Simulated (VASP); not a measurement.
# MnNi3 (Pm-3m) in VASP: further runs

The runs below take MnNi3 through single point, with PBEsol.

Everything below comes from runs of VASP 6.6.1. Logs are shortened: lines on timing, memory, paths and dates and some standing lists are left out, and cuts for length are marked.

## 1. The cell of the first run

It takes space group Pm-3m (No. 221, cubic). Conventional cell: a = 3.433 Å, b = 3.433 Å, c = 3.433 Å, α = 90.00°, β = 90.00°, γ = 90.00°. Mn (site symmetry m-3m) has 12 Ni at 2.43 Å within 3.2 Å. Ni (site symmetry 4/mmm) has 4 Mn at 2.43 Å and 8 Ni at 2.43 Å within 3.2 Å.

## 2. Single point, PBEsol, collinear spin, ferromagnetic start (10.11 Å³/atom)

INCAR

```
PREC = Accurate
ENCUT = 520
EDIFF = 1E-6
ISMEAR = 0
SIGMA = 0.1
LREAL = False
LASPH = True
NELM = 150
ALGO = Normal
ISIF = 2
LWAVE = False
LCHARG = False
ISPIN = 2
MAGMOM = 3.27 0.59 0.59 0.59
LORBIT = 11
LMAXMIX = 4
GGA = PS
NBANDS = 34
```

KPOINTS

```
regular mesh
0
Gamma
  12 12 12
```

POSCAR

```
MnNi3
1.0
    3.4329184883      0.0000000000      0.0000000000
    0.0000000000      3.4329184883      0.0000000000
    0.0000000000      0.0000000000      3.4329184883
Mn Ni
1 3
Direct
    0.0000000000      0.0000000000      0.0000000000
    0.0000000000      0.5000000000      0.5000000000
    0.5000000000      0.0000000000      0.5000000000
    0.5000000000      0.5000000000      0.0000000000
```

Potentials or basis: VASP PAW PBE potentials, release 64 (Mn_pv, Ni).

Command:

```
cat potpaw_PBE.64/Mn_pv/POTCAR potpaw_PBE.64/Ni/POTCAR > POTCAR
mpirun -np 1 vasp_std > vasp.out
```

OUTCAR:

```text
PREC = Accurate
   ENCUT = 520
   EDIFF = 1E-6
   ISMEAR = 0
   LREAL = False
   LASPH = True
   NELM = 150
   ISIF = 2
   ISPIN = 2
   LORBIT = 11
   GGA = PS

 ion  position               nearest neighbor table
   1  0.000  0.000  0.000-   2 2.43   3 2.43   4 2.43   2 2.43   3 2.43   2 2.43   4 2.43   2 2.43
                             3 2.43   4 2.43   3 2.43   4 2.43
   2  0.000  0.500  0.500-   1 2.43   3 2.43   4 2.43   1 2.43   4 2.43   1 2.43   3 2.43   1 2.43
                             3 2.43   4 2.43   4 2.43   3 2.43
   3  0.500  0.000  0.500-   1 2.43   2 2.43   4 2.43   1 2.43   4 2.43   2 2.43   4 2.43   4 2.43
                             1 2.43   2 2.43   1 2.43   2 2.43
   4  0.500  0.500  0.000-   1 2.43   2 2.43   3 2.43   2 2.43   3 2.43   1 2.43   3 2.43   3 2.43
                             1 2.43   2 2.43   2 2.43   1 2.43

  LATTYP: Found a simple cubic cell.
 ALAT       =     3.4329184883

  Lattice vectors:

 A1 = (   3.4329184883,   0.0000000000,   0.0000000000)
 A2 = (   0.0000000000,   3.4329184883,   0.0000000000)
 A3 = (   0.0000000000,   0.0000000000,   3.4329184883)

Analysis of symmetry for initial positions (statically):
=====================================================================
 Subroutine PRICEL returns:
 Original cell was already a primitive cell.

 Routine SETGRP: Setting up the symmetry group for a
 simple cubic supercell.

 Subroutine GETGRP returns: Found 48 space group operations
 (whereof 48 operations were pure point group operations)
 out of a pool of 48 trial point group operations.

The static configuration has the point symmetry O_h .

Analysis of symmetry for dynamics (positions and initial velocities):
=====================================================================
 Subroutine PRICEL returns:
 Original cell was already a primitive cell.

 Routine SETGRP: Setting up the symmetry group for a
 simple cubic supercell.

 Subroutine GETGRP returns: Found 48 space group operations
 (whereof 48 operations were pure point group operations)
 out of a pool of 48 trial point group operations.

The dynamic configuration has the point symmetry O_h .

Analysis of structural, dynamic, and magnetic symmetry:
=====================================================================
 Subroutine PRICEL returns:
 Original cell was already a primitive cell.

 Routine SETGRP: Setting up the symmetry group for a
 simple cubic supercell.

 Subroutine GETGRP returns: Found 48 space group operations
 (whereof 48 operations were pure point group operations)
 out of a pool of 48 trial point group operations.

The overall configuration has the point symmetry O_h .

 Subroutine INISYM returns: Found 48 space group operations
 (whereof 48 operations are pure point group operations),
 and found     1 'primitive' translations

----------------------------------------------------------------------------------------

                                     Primitive cell

  volume of cell :      40.4567

  direct lattice vectors                    reciprocal lattice vectors
     3.432918488  0.000000000  0.000000000     0.291297333  0.000000000  0.000000000
     0.000000000  3.432918488  0.000000000     0.000000000  0.291297333  0.000000000
     0.000000000  0.000000000  3.432918488     0.000000000  0.000000000  0.291297333

  length of vectors
     3.432918488  3.432918488  3.432918488     0.291297333  0.291297333  0.291297333

  position of ions in fractional coordinates (direct lattice)
     0.000000000  0.000000000  0.000000000
     0.000000000  0.500000000  0.500000000
     0.500000000  0.000000000  0.500000000
     0.500000000  0.500000000  0.000000000

  ion indices of the primitive-cell ions
   primitive index   ion index
                 1           1
                 2           2
                 3           3
                 4           4

----------------------------------------------------------------------------------------

 KPOINTS: regular mesh

Automatic generation of k-mesh.
 Grid dimensions read from file:
 generate k-points for:   12   12   12

 Generating k-lattice:

  Cartesian coordinates                     Fractional coordinates (reciprocal lattice)
     0.024274778  0.000000000  0.000000000     0.083333333  0.000000000  0.000000000
     0.000000000  0.024274778  0.000000000     0.000000000  0.083333333  0.000000000
     0.000000000  0.000000000  0.024274778     0.000000000  0.000000000  0.083333333

  Length of vectors
     0.024274778  0.024274778  0.024274778

  Shift w.r.t. Gamma in fractional coordinates (k-lattice)
     0.000000000  0.000000000  0.000000000

 Subroutine IBZKPT returns following result:
 ===========================================

 Found     84 irreducible k-points:

 Following reciprocal coordinates:
            Coordinates               Weight
  0.000000  0.000000  0.000000      1.000000
  0.083333  0.000000  0.000000      6.000000
  0.166667  0.000000  0.000000      6.000000
  0.250000  0.000000  0.000000      6.000000
  0.333333  0.000000  0.000000      6.000000
  0.416667  0.000000  0.000000      6.000000
[... 16 lines left out ...]
  0.333333  0.333333  0.000000     12.000000
  0.416667  0.333333  0.000000     24.000000
 [... further k-points ...]
   k-points           NKPTS =     84   k-points in BZ     NKDIM =     84   number of bands    NBANDS=     34
   number of dos      NEDOS =    301   number of ions     NIONS =      4
   total plane-waves  NPLWV =  21952
   dimension x,y,z NGX =    28 NGY =   28 NGZ =   28
   dimension x,y,z NGXF=    56 NGYF=   56 NGZF=   56
   ions per type =               1   3
   NGX,Y,Z   is equivalent  to a cutoff of  13.56, 13.56, 13.56 a.u.
   NGXF,Y,Z  is equivalent  to a cutoff of  27.12, 27.12, 27.12 a.u.
 SYSTEM =  unknown system
   PREC   = accura    normal or accurate (medium, high low for compatibility)
   ISTART =      0    job   : 0-new  1-cont  2-samecut
   ICHARG =      2    charge: 1-file 2-atom 10-const
   ISPIN  =      2    spin polarized calculation?
   LNONCOLLINEAR =      F non collinear calculations
   LSORBIT =      F    spin-orbit coupling
   LASPH  =      T    aspherical Exc in radial PAW
   ENCUT  =  520.0 eV  38.22 Ry    6.18 a.u.   6.38  6.38  6.38*2*pi/ulx,y,z
   NELM   =    150;   NELMIN=  2; NELMDL= -5     # of ELM steps
   EDIFF  = 0.1E-05   stopping-criterion for ELM
   LREAL  =      F    real-space projection
   EDIFFG = 0.1E-04   stopping-criterion for IOM
   NSW    =      0    number of steps for IOM
   IBRION =     -1    ionic relax: 0-MD 1-quasi-New 2-CG
   NFREE  =      0    steps in history (QN), initial steepest desc. (CG)
   ISIF   =      2    stress and relaxation
   ISYM   =      2    0-nonsym 1-usesym 2-fastsym
   POTIM  = 0.5000    time-step for ionic-motion
   TEBEG  =    0.0;   TEEND  =   0.0 temperature during run
   PSTRESS=    0.0 pullay stress
   NELECT =      43.0000    total number of electrons
   NUPDOWN=      -1.0000    fix difference up-down
   EMIN   =  10.00;   EMAX   =-10.00  energy-range for DOS
   EFERMI =   0.00;   METHOD = LEGACY
   ISMEAR =     0;   SIGMA  =   0.10  broadening in eV -4-tet -1-fermi 0-gaus
   EFERMI_NEDOS =   21; number of points for ismear=-14 and -15
   IALGO  =     38    algorithm
   IMIX   =      4    mixing-type and parameters
     AMIX     =   0.40;   BMIX     =  1.00
     AMIX_MAG =   1.60;   BMIX_MAG =  1.00
  volume/ion in A,a.u.               =      10.11        68.25
  Fermi-wavevector in a.u.,A,eV,Ry     =   1.670709  3.157182 37.977517  2.791269
  Thomas-Fermi vector in A             =   2.756159
   LORBIT       =     11    0 simple, 1 ext, 2 COOP (PROOUT), +10 PAW based schemes
   GGA     = PS    functional components
   LHFCALC =     F    Hartree Fock is set to
   AEXX    =    0.0000 exact exchange contribution
   IVDW    =     0    specifies the selected vdW correction
   LEPSILON=     F    determine dielectric tensor
   LRPA    =     F    only Hartree local field effects (RPA)
 spin polarized calculation
 Gauss-broadening in eV      SIGMA  =   0.10
  energy-cutoff  :      520.00
  volume of cell :       40.46
 maximum number of plane-waves:      1108
 NGX is ok and might be reduce to    28
   NGX = 13   NGY = 13   NGZ = 13

 number of electron      42.9999972 magnetization       4.2681478

 Free energy of the ion-electron system (eV)
  ---------------------------------------------------
  ext. energy  EPLUGINS =         0.00000000
  ---------------------------------------------------
  free energy    TOTEN  =       -28.34361097 eV

  energy without entropy =      -28.31833429  energy(sigma->0) =      -28.33097263

 E-fermi :  10.5721     XC(G=0): -14.0303

 val. band max:       10.5687410331   @ k =   0.4167   0.1667   0.0000
 cond. band min:      10.5758460075   @ k =   0.5000   0.1667   0.0833
 fundamental gap:      0.0071049744
 Fermi energy:        10.5721353498

 spin component 1

 k-point     1 :       0.0000    0.0000    0.0000
  band No.  band energies     occupation
      1     -38.5515      1.00000
      2     -38.5515      1.00000
      3     -38.5515      1.00000
      4       1.0668      1.00000
      5       5.0374      1.00000
      6       5.0374      1.00000
[... 853 lines left out ...]
     32      24.5474      0.00000
     33      25.6111      0.00000

 [... further k-points ...]

 spin component 2

 k-point     1 :       0.0000    0.0000    0.0000
  band No.  band energies     occupation
      1     -35.4963      1.00000
      2     -35.4963      1.00000
      3     -35.4963      1.00000
      4       1.2196      1.00000
      5       5.8594      1.00000
      6       5.8594      1.00000
[... 853 lines left out ...]
     32      24.9919      0.00000
     33      26.0466      0.00000

 [... further k-points ...]

 [bands above 33 left out]

------------------------ aborting loop because EDIFF is reached ----------------------------------------

  FORCE on cell =-STRESS in cart. coord.  units (eV):
  Direction    XX          YY          ZZ          XY          YZ          ZX
  --------------------------------------------------------------------------------------
  -------------------------------------------------------------------------------------
  Total        3.7257103      3.7257103      3.7257103      0.0000000      0.0000000     -0.0000000
  in kB      147.5465954    147.5465954    147.5465954      0.0000000      0.0000000     -0.0000000
  external PRESSURE =     147.5465954 kB  Pullay stress =       0.0000000 kB

 VOLUME and BASIS-vectors are now :
 -----------------------------------------------------------------------------
  energy-cutoff  :      520.00
  volume of cell :       40.46
      direct lattice vectors                 reciprocal lattice vectors
     3.432918488  0.000000000  0.000000000     0.291297333  0.000000000  0.000000000
     0.000000000  3.432918488  0.000000000     0.000000000  0.291297333  0.000000000
     0.000000000  0.000000000  3.432918488     0.000000000  0.000000000  0.291297333

 POSITION                                       TOTAL-FORCE (eV/Angst)
 -----------------------------------------------------------------------------------
      0.00000      0.00000      0.00000         0.000000      0.000000      0.000000
      0.00000      1.71646      1.71646         0.000000      0.000000      0.000000
      1.71646      0.00000      1.71646         0.000000      0.000000      0.000000
      1.71646      1.71646      0.00000         0.000000      0.000000      0.000000
 -----------------------------------------------------------------------------------
    total drift:                                0.000000      0.000000      0.000000

  FREE ENERGIE OF THE ION-ELECTRON SYSTEM (eV)
  ---------------------------------------------------
  free  energy   TOTEN  =       -28.3436109716 eV

  energy  without entropy=      -28.3183342906  energy(sigma->0) =      -28.33097263

 total charge

# of ion       s       p       d       tot
------------------------------------------
    1        0.403   6.366   5.097  11.866
    2        0.560   0.619   8.375   9.553
    3        0.560   0.619   8.375   9.553
    4        0.560   0.619   8.375   9.553
--------------------------------------------------
tot          2.082   8.221  30.223  40.526

 magnetization (x)

# of ion       s       p       d       tot
------------------------------------------
    1        0.011   0.018   2.851   2.880
    2       -0.017  -0.030   0.493   0.446
    3       -0.017  -0.030   0.493   0.446
    4       -0.017  -0.030   0.493   0.446
--------------------------------------------------
tot         -0.040  -0.071   4.330   4.219
```

Run time: 3.6 min. Hardware: 1 thread of Intel Xeon 8481C, shared host; peak memory 0.29 GiB.

Results:

| Property | Result |
| --- | --- |
| Free energy | -28.3436 eV |
| Pressure | 14.8 GPa |
| Net moment | 4.27 μB per cell |
| Site moments | Mn +2.88; Ni +0.45 μB |
| Valence electrons inside the program's atomic spheres | Mn 11.87; Ni 9.55 |

Levels at points of the mesh, in eV from the Fermi level:
Spin up:
| k point | band 22 | band 23 | band 24 | band 25 | band 26 | band 27 |
| --- | --- | --- | --- | --- | --- | --- |
| (0.00, 0.00, 0.00) | 0.35 | 0.35 | 0.35 | 2.59 | 2.59 | 2.59 |
| (0.50, 0.00, 0.00) | -0.83 | -0.61 | -0.35 | 0.34 | 8.49 | 8.49 |
| (0.50, 0.50, 0.00) | -1.01 | -1.01 | 1.19 | 1.19 | 1.86 | 1.98 |
| (0.50, 0.50, 0.50) | -0.35 | -0.07 | -0.07 | -0.04 | -0.04 | -0.04 |
Spin down:
```
           k point  band 15  band 16  band 17  band 18  band 19  band 20  band 21  band 22  band 23  band 24
(0.00, 0.00, 0.00)    -0.55     0.05     0.37     0.37     0.37     1.85     1.85     2.37     2.37     2.37
(0.50, 0.00, 0.00)    -1.28    -1.08    -1.08    -0.92    -0.39     0.37     0.57     0.57     1.34     1.56
(0.50, 0.50, 0.00)    -1.64    -1.33    -1.32    -1.32    -0.97    -0.73     0.97     0.97     1.45     1.74
(0.50, 0.50, 0.50)    -1.50    -0.54    -0.14    -0.14    -0.14     0.12     0.12     0.12     1.53     1.53
```

Caveat: the cell stands under pressure; the PAW data sets were made with another functional, which shifts forces and pressure a little.

## 3. Single point, PBEsol, collinear spin, ferromagnetic start (10.44 Å³/atom)

This run uses another cell than the first one, of 10.44 Å³/atom.

INCAR

```
PREC     = Accurate       # precision mode
ENCUT    = 520            # plane-wave cutoff, eV
EDIFF    = 1E-6           # SCF threshold, eV
ISMEAR   = 0              # smearing method
SIGMA    = 0.1            # smearing width, eV
LREAL    = False          # projectors in reciprocal space
LASPH    = True           # aspherical terms in the spheres
NELM     = 150            # most SCF steps
ALGO     = Normal         # electronic algorithm
ISIF     = 2              # what is computed and relaxed
LWAVE    = False          # write WAVECAR
LCHARG   = True           # write CHGCAR
ISPIN    = 2              # spin polarisation
MAGMOM   = 3.27 0.59 0.59 0.59 # initial moments
LORBIT   = 11             # projections on sites
LMAXMIX  = 4              # l up to which the mixer works
GGA      = PS             # functional
LELF     = True           # ELF
LVHAR    = True         
NBANDS   = 34             # bands
```

KPOINTS

```
Automatic mesh
0
Gamma
  12 12 12
```

POSCAR

```
MnNi3
1.0
    3.4690571281      0.0000000000      0.0000000000
    0.0000000000      3.4690571281      0.0000000000
    0.0000000000      0.0000000000      3.4690571281
Mn Ni
1 3
Direct
    0.0000000000      0.0000000000      0.0000000000
    0.0000000000      0.5000000000      0.5000000000
    0.5000000000      0.0000000000      0.5000000000
    0.5000000000      0.5000000000      0.0000000000
```

Potentials or basis: VASP PAW PBE potentials, release 64 (Mn_pv, Ni).

Command:

```
cat potpaw_PBE.64/Mn_pv/POTCAR potpaw_PBE.64/Ni/POTCAR > POTCAR
mpirun -np 1 vasp_std > vasp.out
```

It took 3.9 min on 1 thread of Intel Xeon 8481C, shared host; peak memory 0.3 GiB.

It converged, with:

- Free energy: -28.4298 eV
- Pressure: 6.8 GPa
- Net moment: 4.44 μB per cell
- Site moments: Mn +2.98; Ni +0.47 μB
- Valence electrons inside the program's atomic spheres: Mn 11.81; Ni 9.49

Levels at points of the mesh, in eV from the Fermi level:
Spin up:
```
           k point  band 20  band 21  band 22  band 23  band 24  band 25  band 26  band 27  band 28  band 29
(0.00, 0.00, 0.00)    -0.12    -0.12     0.30     0.30     0.30     2.55     2.55     2.55     9.98     9.98
(0.50, 0.00, 0.00)    -1.29    -1.00    -0.81    -0.62    -0.36     0.29     8.28     8.28     8.33     8.33
(0.50, 0.50, 0.00)    -1.36    -1.27    -1.01    -1.01     1.12     1.12     1.76     1.88    11.78    12.29
(0.50, 0.50, 0.50)    -0.31    -0.31    -0.31    -0.10    -0.10    -0.07    -0.07    -0.07     6.44     6.44
```
Spin down:
```
           k point  band 16  band 17  band 18  band 19  band 20  band 21  band 22  band 23
(0.00, 0.00, 0.00)     0.09     0.39     0.39     0.39     1.88     1.88     2.40     2.40
(0.50, 0.00, 0.00)    -1.00    -1.00    -0.85    -0.34     0.39     0.66     0.66     1.39
(0.50, 0.50, 0.00)    -1.23    -1.23    -1.23    -0.89    -0.66     1.06     1.06     1.54
(0.50, 0.50, 0.50)    -0.47    -0.10    -0.10    -0.10     0.15     0.15     0.15     1.56
```

Caveat: the cell stands under pressure; the PAW data sets were made with another functional, which shifts forces and pressure a little.
